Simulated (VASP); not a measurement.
# TiRh (P4/mmm) in VASP: further runs, part 2 of 2

VASP 6.6.1.

## (3) Single point, r2SCAN

POSCAR reads:

```
TiRh
1.0
    2.7377858573      0.0000000000      0.0000000000
    0.0000000000      2.7377858573      0.0000000000
    0.0000000000      0.0000000000      3.9903137244
Ti Rh
1 1
Direct
    0.5000000000      0.5000000000      0.5000000000
    0.0000000000      0.0000000000      0.0000000000
```

INCAR.step1 reads:

```
  ALGO = Normal
  EDIFF = 1E-4
  ENCUT = 520
  GGA = PE
  ISMEAR = 0
  LASPH = T
  LCHARG = F
  LREAL = F
  LWAVE = T
  NBANDS = 20
  NELM = 60
  PREC = Accurate
  SIGMA = 0.15
```

INCAR.step2 reads:

```
  ALGO = Normal
  EDIFF = 1E-7
  ENCUT = 520
  ISIF = 2
  ISMEAR = 0
  ISTART = 1
  LASPH = T
  LCHARG = F
  LMIXTAU = T
  LREAL = F
  LWAVE = F
  METAGGA = R2SCAN
  NBANDS = 20
  NELM = 60
  PREC = Accurate
  SIGMA = 0.15
```

KPOINTS reads:

```
k-points
0
Gamma
  18 18 16
```

Potentials or basis: VASP PAW PBE potentials, release 64 (Ti_sv, Rh_pv).

Run with:

```sh
$ cat potpaw_PBE.64/Ti_sv/POTCAR potpaw_PBE.64/Rh_pv/POTCAR > POTCAR
$ cp INCAR.step1 INCAR
$ mpirun -np 1 vasp_std > vasp.out
$ cp INCAR.step2 INCAR
$ mpirun -np 1 vasp_std > vasp.out
```

OUTCAR:

```text
EDIFF = 1E-7
   ENCUT = 520
   ISIF = 2
   ISMEAR = 0
   ISTART = 1
   LASPH = T
   LREAL = F
   METAGGA = R2SCAN
   NELM = 60
   PREC = Accurate

 ion  position               nearest neighbor table
   1  0.500  0.500  0.500-   2 2.78   2 2.78   2 2.78   2 2.78   2 2.78   2 2.78   2 2.78   2 2.78

   2  0.000  0.000  0.000-   1 2.78   1 2.78   1 2.78   1 2.78   1 2.78   1 2.78   1 2.78   1 2.78

  LATTYP: Found a simple tetragonal cell.
 ALAT       =     2.7377858573
 C/A-ratio  =     1.4574966533

  Lattice vectors:

 A1 = (   2.7377858573,   0.0000000000,   0.0000000000)
 A2 = (   0.0000000000,   2.7377858573,   0.0000000000)
 A3 = (   0.0000000000,   0.0000000000,   3.9903137244)

Analysis of symmetry for initial positions (statically):
=====================================================================
 Subroutine PRICEL returns:
 Original cell was already a primitive cell.

 Routine SETGRP: Setting up the symmetry group for a
 simple tetragonal supercell.

 Subroutine GETGRP returns: Found 16 space group operations
 (whereof 16 operations were pure point group operations)
 out of a pool of 16 trial point group operations.

The static configuration has the point symmetry D_4h.

Analysis of symmetry for dynamics (positions and initial velocities):
=====================================================================
 Subroutine PRICEL returns:
 Original cell was already a primitive cell.

 Routine SETGRP: Setting up the symmetry group for a
 simple tetragonal supercell.

 Subroutine GETGRP returns: Found 16 space group operations
 (whereof 16 operations were pure point group operations)
 out of a pool of 16 trial point group operations.

The dynamic configuration has the point symmetry D_4h.

 Subroutine INISYM returns: Found 16 space group operations
 (whereof 16 operations are pure point group operations),
 and found     1 'primitive' translations

----------------------------------------------------------------------------------------

                                     Primitive cell

  volume of cell :      29.9093

  direct lattice vectors                    reciprocal lattice vectors
     2.737785857  0.000000000  0.000000000     0.365258662  0.000000000  0.000000000
     0.000000000  2.737785857  0.000000000     0.000000000  0.365258662  0.000000000
     0.000000000  0.000000000  3.990313724     0.000000000  0.000000000  0.250606862

  length of vectors
     2.737785857  2.737785857  3.990313724     0.365258662  0.365258662  0.250606862

  position of ions in fractional coordinates (direct lattice)
     0.500000000  0.500000000  0.500000000
     0.000000000  0.000000000  0.000000000

  ion indices of the primitive-cell ions
   primitive index   ion index
                 1           1
                 2           2

----------------------------------------------------------------------------------------

 KPOINTS: k-points

Automatic generation of k-mesh.
 Grid dimensions read from file:
 generate k-points for:   18   18   16

 Generating k-lattice:

  Cartesian coordinates                     Fractional coordinates (reciprocal lattice)
     0.020292148  0.000000000  0.000000000     0.055555556  0.000000000  0.000000000
     0.000000000  0.020292148  0.000000000     0.000000000  0.055555556  0.000000000
     0.000000000  0.000000000  0.015662929     0.000000000  0.000000000  0.062500000

  Length of vectors
     0.020292148  0.020292148  0.015662929

  Shift w.r.t. Gamma in fractional coordinates (k-lattice)
     0.000000000  0.000000000  0.000000000

 Subroutine IBZKPT returns following result:
 ===========================================

 Found    495 irreducible k-points:

 Following reciprocal coordinates:
            Coordinates               Weight
  0.000000  0.000000  0.000000      1.000000
  0.055556  0.000000  0.000000      4.000000
  0.111111  0.000000  0.000000      4.000000
  0.166667  0.000000  0.000000      4.000000
  0.222222  0.000000  0.000000      4.000000
  0.277778  0.000000  0.000000      4.000000
[... 16 lines left out ...]
  0.277778  0.111111  0.000000      8.000000
  0.333333  0.111111  0.000000      8.000000
 [... further k-points ...]
   k-points           NKPTS =    495   k-points in BZ     NKDIM =    495   number of bands    NBANDS=     20
   number of dos      NEDOS =    301   number of ions     NIONS =      2
   total plane-waves  NPLWV =  12000
   dimension x,y,z NGX =    20 NGY =   20 NGZ =   30
   dimension x,y,z NGXF=    40 NGYF=   40 NGZF=   60
   ions per type =               1   1
   NGX,Y,Z   is equivalent  to a cutoff of  12.14, 12.14, 12.50 a.u.
   NGXF,Y,Z  is equivalent  to a cutoff of  24.29, 24.29, 25.00 a.u.
 SYSTEM =  unknown system
   PREC   = accura    normal or accurate (medium, high low for compatibility)
   ISTART =      1    job   : 0-new  1-cont  2-samecut
   ICHARG =      0    charge: 1-file 2-atom 10-const
   ISPIN  =      1    spin polarized calculation?
   LNONCOLLINEAR =      F non collinear calculations
   LSORBIT =      F    spin-orbit coupling
   LASPH  =      T    aspherical Exc in radial PAW
   ENCUT  =  520.0 eV  38.22 Ry    6.18 a.u.   5.09  5.09  7.42*2*pi/ulx,y,z
   NELM   =     60;   NELMIN=  2; NELMDL=  0     # of ELM steps
   EDIFF  = 0.1E-06   stopping-criterion for ELM
   LREAL  =      F    real-space projection
   EDIFFG = 0.1E-05   stopping-criterion for IOM
   NSW    =      0    number of steps for IOM
   IBRION =     -1    ionic relax: 0-MD 1-quasi-New 2-CG
   NFREE  =      0    steps in history (QN), initial steepest desc. (CG)
   ISIF   =      2    stress and relaxation
   ISYM   =      2    0-nonsym 1-usesym 2-fastsym
   POTIM  = 0.5000    time-step for ionic-motion
   TEBEG  =    0.0;   TEEND  =   0.0 temperature during run
   PSTRESS=    0.0 pullay stress
   NELECT =      27.0000    total number of electrons
   NUPDOWN=      -1.0000    fix difference up-down
   EMIN   =  10.00;   EMAX   =-10.00  energy-range for DOS
   EFERMI =   0.00;   METHOD = LEGACY
   ISMEAR =     0;   SIGMA  =   0.15  broadening in eV -4-tet -1-fermi 0-gaus
   EFERMI_NEDOS =   21; number of points for ismear=-14 and -15
   IALGO  =     38    algorithm
   IMIX   =      4    mixing-type and parameters
     AMIX     =   0.40;   BMIX     =  1.00
     AMIX_MAG =   1.60;   BMIX_MAG =  1.00
  volume/ion in A,a.u.               =      14.95       100.92
  Fermi-wavevector in a.u.,A,eV,Ry     =   1.582198  2.989920 34.060139  2.503350
  Thomas-Fermi vector in A             =   2.682157
   LORBIT       =      0    0 simple, 1 ext, 2 COOP (PROOUT), +10 PAW based schemes
   METAGGA = R2SCAN    functional components
   LHFCALC =     F    Hartree Fock is set to
   AEXX    =    0.0000 exact exchange contribution
   IVDW    =     0    specifies the selected vdW correction
   LEPSILON=     F    determine dielectric tensor
   LRPA    =     F    only Hartree local field effects (RPA)
 non-spin polarized calculation
 Gauss-broadening in eV      SIGMA  =   0.15
  energy-cutoff  :      520.00
  volume of cell :       29.91
 maximum number of plane-waves:       826
   NGX = 11   NGY = 11   NGZ = 15

 number of electron      27.0000011 magnetization

 Free energy of the ion-electron system (eV)
  ---------------------------------------------------
  ext. energy  EPLUGINS =         0.00000000
  ---------------------------------------------------
  free energy    TOTEN  =       -38.27026092 eV

  energy without entropy =      -38.23881118  energy(sigma->0) =      -38.25453605

 E-fermi :  10.1369     XC(G=0): -13.9228

 val. band max:       10.1322485652   @ k =   0.2222   0.0556   0.1250
 cond. band min:      10.1372907456   @ k =   0.0556   0.0000   0.2500
 fundamental gap:      0.0050421803
 Fermi energy:        10.1369097431

 k-point     1 :       0.0000    0.0000    0.0000
  band No.  band energies     occupation
      1     -49.1740      2.00000
      2     -37.5208      2.00000
      3     -37.2254      2.00000
      4     -37.2254      2.00000
      5     -24.3531      2.00000
      6     -24.0400      2.00000
[... 12 lines left out ...]
     19      13.7171      0.00000
     20      22.0118      0.00000
[... 507 lines left out ...]
 k-point    24 :       0.3333    0.1111    0.0000
  band No.  band energies     occupation
      1     -49.1028      2.00000
      2     -37.4881      2.00000
      3     -37.4839      2.00000
      4     -37.2437      2.00000
      5     -24.5076      2.00000
      6     -24.3036      2.00000
[... 12 lines left out ...]
     19      17.9395      0.00000
     20      20.0362      0.00000

 [... further k-points ...]

------------------------ aborting loop because EDIFF is reached ----------------------------------------

  FORCE on cell =-STRESS in cart. coord.  units (eV):
  Direction    XX          YY          ZZ          XY          YZ          ZX
  --------------------------------------------------------------------------------------
  -------------------------------------------------------------------------------------
  Total        1.2272200      1.2272200     -3.5654874      0.0000000      0.0000000      0.0000000
  in kB       65.7395914     65.7395914   -190.9956588      0.0000000      0.0000000      0.0000000
  external PRESSURE =     -19.8388253 kB  Pullay stress =       0.0000000 kB

 VOLUME and BASIS-vectors are now :
 -----------------------------------------------------------------------------
  energy-cutoff  :      520.00
  volume of cell :       29.91
      direct lattice vectors                 reciprocal lattice vectors
     2.737785857  0.000000000  0.000000000     0.365258662  0.000000000  0.000000000
     0.000000000  2.737785857  0.000000000     0.000000000  0.365258662  0.000000000
     0.000000000  0.000000000  3.990313724     0.000000000  0.000000000  0.250606862

 POSITION                                       TOTAL-FORCE (eV/Angst)
 -----------------------------------------------------------------------------------
      1.36889      1.36889      1.99516         0.000000      0.000000      0.000000
      0.00000      0.00000      0.00000         0.000000      0.000000      0.000000
 -----------------------------------------------------------------------------------
    total drift:                                0.000000      0.000000      0.000000

  FREE ENERGIE OF THE ION-ELECTRON SYSTEM (eV)
  ---------------------------------------------------
  free  energy   TOTEN  =       -38.2702609201 eV

  energy  without entropy=      -38.2388111762  energy(sigma->0) =      -38.25453605
```

OSZICAR.step1:

```text
N       E                     dE             d eps       ncg     rms          rms(c)
DAV:   1     0.301453516035E+03    0.30145E+03   -0.14984E+04 19872   0.160E+03
DAV:   2     0.120774159593E+01   -0.30025E+03   -0.29174E+03 20692   0.475E+02
DAV:   3    -0.176169931486E+02   -0.18825E+02   -0.18479E+02 33292   0.109E+02
DAV:   4    -0.182170080636E+02   -0.60001E+00   -0.59708E+00 23888   0.156E+01
DAV:   5    -0.182339759894E+02   -0.16968E-01   -0.16966E-01 25720   0.220E+00    0.118E+01
DAV:   6    -0.182583786414E+02   -0.24403E-01   -0.25069E+01 22020   0.308E+01    0.150E+01
DAV:   7    -0.164916527622E+02    0.17667E+01   -0.21506E+01 23504   0.264E+01    0.434E+00
DAV:   8    -0.162062994579E+02    0.28535E+00   -0.98774E-01 23160   0.730E+00    0.128E+00
DAV:   9    -0.162208510319E+02   -0.14552E-01   -0.13243E-01 26784   0.229E+00    0.114E+00
DAV:  10    -0.162114316755E+02    0.94194E-02   -0.54354E-02 22252   0.161E+00    0.156E-01
DAV:  11    -0.162115948989E+02   -0.16322E-03   -0.75148E-04 22700   0.258E-01    0.119E-01
DAV:  12    -0.162114881553E+02    0.10674E-03   -0.23831E-04 16980   0.112E-01    0.490E-02
DAV:  13    -0.162114665319E+02    0.21623E-04   -0.66151E-05 11140   0.529E-02
   1 F= -.16211467E+02 E0= -.16194359E+02  d E =-.342144E-01
```

Wall time 7.8 min (1 thread of Intel Xeon 6975P-C (Granite Rapids), shared host); peak memory 0.39 GiB.

What came out:

```
Free energy            : -38.2703 eV
Pressure               : -2.0 GPa
Band gap on the k mesh : zero (an odd number of electrons rules out a gap without spin polarisation)
```

Caveat: the stress differs along the axes, from -19 to 7 GPa; the PAW data sets were made with another functional, which shifts forces and pressure a little.

## (4) Single point, r2SCAN

POSCAR reads:

```
TiRh
1.0
    2.8945631668      0.0000000000      0.0000000000
    0.0000000000      2.8945631668      0.0000000000
    0.0000000000      0.0000000000      3.5697674932
Ti Rh
1 1
Direct
    0.5000000000      0.5000000000      0.5000000000
    0.0000000000      0.0000000000      0.0000000000
```

INCAR.step1 reads:

```
PREC = Accurate
ENCUT = 520
ISMEAR = 0
SIGMA = 0.15
LREAL = False
LASPH = True
NELM = 60
NBANDS = 20
GGA = PE
ALGO = Normal
EDIFF = 1E-4
LWAVE = True
LCHARG = False
```

INCAR.step2 reads:

```
PREC = Accurate
ENCUT = 520
EDIFF = 1E-7
ISMEAR = 0
SIGMA = 0.15
LREAL = False
LASPH = True
NELM = 60
ALGO = Normal
ISIF = 2
LWAVE = False
LCHARG = False
METAGGA = R2SCAN
LMIXTAU = True
NBANDS = 20
ISTART = 1
```

KPOINTS reads:

```
regular mesh
0
Gamma
  18 18 16
```

Potentials or basis: VASP PAW PBE potentials, release 64 (Ti_sv, Rh_pv).

Run with:

```sh
$ cat potpaw_PBE.64/Ti_sv/POTCAR potpaw_PBE.64/Rh_pv/POTCAR > POTCAR
$ cp INCAR.step1 INCAR
$ mpirun -np 1 vasp_std > vasp.out
$ cp INCAR.step2 INCAR
$ mpirun -np 1 vasp_std > vasp.out
```

OUTCAR:

```text
PREC = Accurate
   ENCUT = 520
   EDIFF = 1E-7
   ISMEAR = 0
   LREAL = False
   LASPH = True
   NELM = 60
   ISIF = 2
   METAGGA = R2SCAN
   ISTART = 1

 ion  position               nearest neighbor table
   1  0.500  0.500  0.500-   2 2.72   2 2.72   2 2.72   2 2.72   2 2.72   2 2.72   2 2.72   2 2.72

   2  0.000  0.000  0.000-   1 2.72   1 2.72   1 2.72   1 2.72   1 2.72   1 2.72   1 2.72   1 2.72

  LATTYP: Found a simple tetragonal cell.
 ALAT       =     2.8945631668
 C/A-ratio  =     1.2332663989

[... 743 lines left out ...]

  FORCE on cell =-STRESS in cart. coord.  units (eV):
  Direction    XX          YY          ZZ          XY          YZ          ZX
  --------------------------------------------------------------------------------------
  -------------------------------------------------------------------------------------
  Total        0.1057485      0.1057485     -1.5607952      0.0000000      0.0000000      0.0000000
  in kB        5.6647255      5.6647255    -83.6085145      0.0000000      0.0000000      0.0000000
  external PRESSURE =     -24.0930212 kB  Pullay stress =       0.0000000 kB

 VOLUME and BASIS-vectors are now :
 -----------------------------------------------------------------------------
  energy-cutoff  :      520.00
  volume of cell :       29.91
      direct lattice vectors                 reciprocal lattice vectors
     2.894563167  0.000000000  0.000000000     0.345475273  0.000000000  0.000000000
     0.000000000  2.894563167  0.000000000     0.000000000  0.345475273  0.000000000
     0.000000000  0.000000000  3.569767493     0.000000000  0.000000000  0.280130289

 POSITION                                       TOTAL-FORCE (eV/Angst)
 -----------------------------------------------------------------------------------
      1.44728      1.44728      1.78488         0.000000      0.000000      0.000000
      0.00000      0.00000      0.00000         0.000000      0.000000      0.000000
 -----------------------------------------------------------------------------------
    total drift:                                0.000000      0.000000     -0.000000

  FREE ENERGIE OF THE ION-ELECTRON SYSTEM (eV)
  ---------------------------------------------------
  free  energy   TOTEN  =       -38.6614771724 eV

  energy  without entropy=      -38.6358047143  energy(sigma->0) =      -38.64864094
```

OUTCAR.step1:

```text
PREC = Accurate
   ENCUT = 520
   ISMEAR = 0
   LREAL = False
   LASPH = True
[... 776 lines left out ...]
      1.44728      1.44728      1.78488         0.000000      0.000000      0.000000
      0.00000      0.00000      0.00000         0.000000      0.000000      0.000000
 -----------------------------------------------------------------------------------
    total drift:                                0.000000      0.000000     -0.000000

  FREE ENERGIE OF THE ION-ELECTRON SYSTEM (eV)
  ---------------------------------------------------
  free  energy   TOTEN  =       -16.5524818949 eV

  energy  without entropy=      -16.5233698288  energy(sigma->0) =      -16.53792586
```

OSZICAR.step1:

```text
N       E                     dE             d eps       ncg     rms          rms(c)
DAV:   1     0.302187722651E+03    0.30219E+03   -0.15061E+04 19880   0.160E+03
DAV:   2     0.850187290030E+00   -0.30134E+03   -0.29269E+03 20644   0.475E+02
DAV:   3    -0.180363710931E+02   -0.18887E+02   -0.18554E+02 33204   0.109E+02
DAV:   4    -0.186932879949E+02   -0.65692E+00   -0.65472E+00 23724   0.160E+01
DAV:   5    -0.187122736875E+02   -0.18986E-01   -0.18984E-01 25836   0.231E+00    0.118E+01
DAV:   6    -0.176569532293E+02    0.10553E+01   -0.13160E+01 20760   0.306E+01    0.112E+01
DAV:   7    -0.168111332609E+02    0.84582E+00   -0.12811E+01 22232   0.235E+01    0.401E+00
DAV:   8    -0.165457451187E+02    0.26539E+00   -0.97917E-01 22704   0.802E+00    0.124E+00
DAV:   9    -0.165558887064E+02   -0.10144E-01   -0.66271E-02 24420   0.175E+00    0.716E-01
DAV:  10    -0.165524157681E+02    0.34729E-02   -0.26710E-02 22320   0.131E+00    0.120E-01
DAV:  11    -0.165526469502E+02   -0.23118E-03   -0.61063E-04 22712   0.250E-01    0.961E-02
DAV:  12    -0.165524850568E+02    0.16189E-03   -0.39140E-04 16548   0.120E-01    0.248E-02
DAV:  13    -0.165524818949E+02    0.31619E-05   -0.24490E-05 10572   0.419E-02
   1 F= -.16552482E+02 E0= -.16537926E+02  d E =-.291121E-01
```

Run time: 23 min. Hardware: 1 thread of Intel Xeon 8259CL, shared host; peak memory 0.4 GiB.

Results:

* Free energy: -38.6615 eV
* Pressure: -2.4 GPa
* Band gap on the k mesh: zero (an odd number of electrons rules out a gap without spin polarisation)

Stress tensor (GPa, compression positive):
```
 0.57  0.00  0.00
 0.00  0.57  0.00
 0.00  0.00 -8.36
```

Caveat: the stress differs along the axes, from -8 to 1 GPa; the PAW data sets were made with another functional, which shifts forces and pressure a little.

## (5) Overview

```tsv
cell	gap on the mesh (eV)	pressure (GPa)
a = 3.219, b = 3.219, c = 2.887 Å, 2 atoms	none	-1.5
a = 2.738, b = 2.738, c = 3.990 Å, 2 atoms	none	-2.0
a = 2.895, b = 2.895, c = 3.570 Å, 2 atoms	none	-2.4
```

Alike in all rows: task single point; level r2SCAN; potentials or basis VASP PAW PBE potentials, release 64 (Ti_sv, Rh_pv); no spin polarisation; k mesh 18 × 18 × 16; cutoff (eV) 520; smearing gaussian 0.15 eV.

Caveats: the PAW data sets were made with another functional, which shifts forces and pressure a little; the stress differs along the axes, from -4 to 3 GPa (at least some runs); the stress differs along the axes, from -19 to 7 GPa (at least some runs); the stress differs along the axes, from -8 to 1 GPa (at least some runs).

Absolute energies hang on the potentials; compare differences alone.
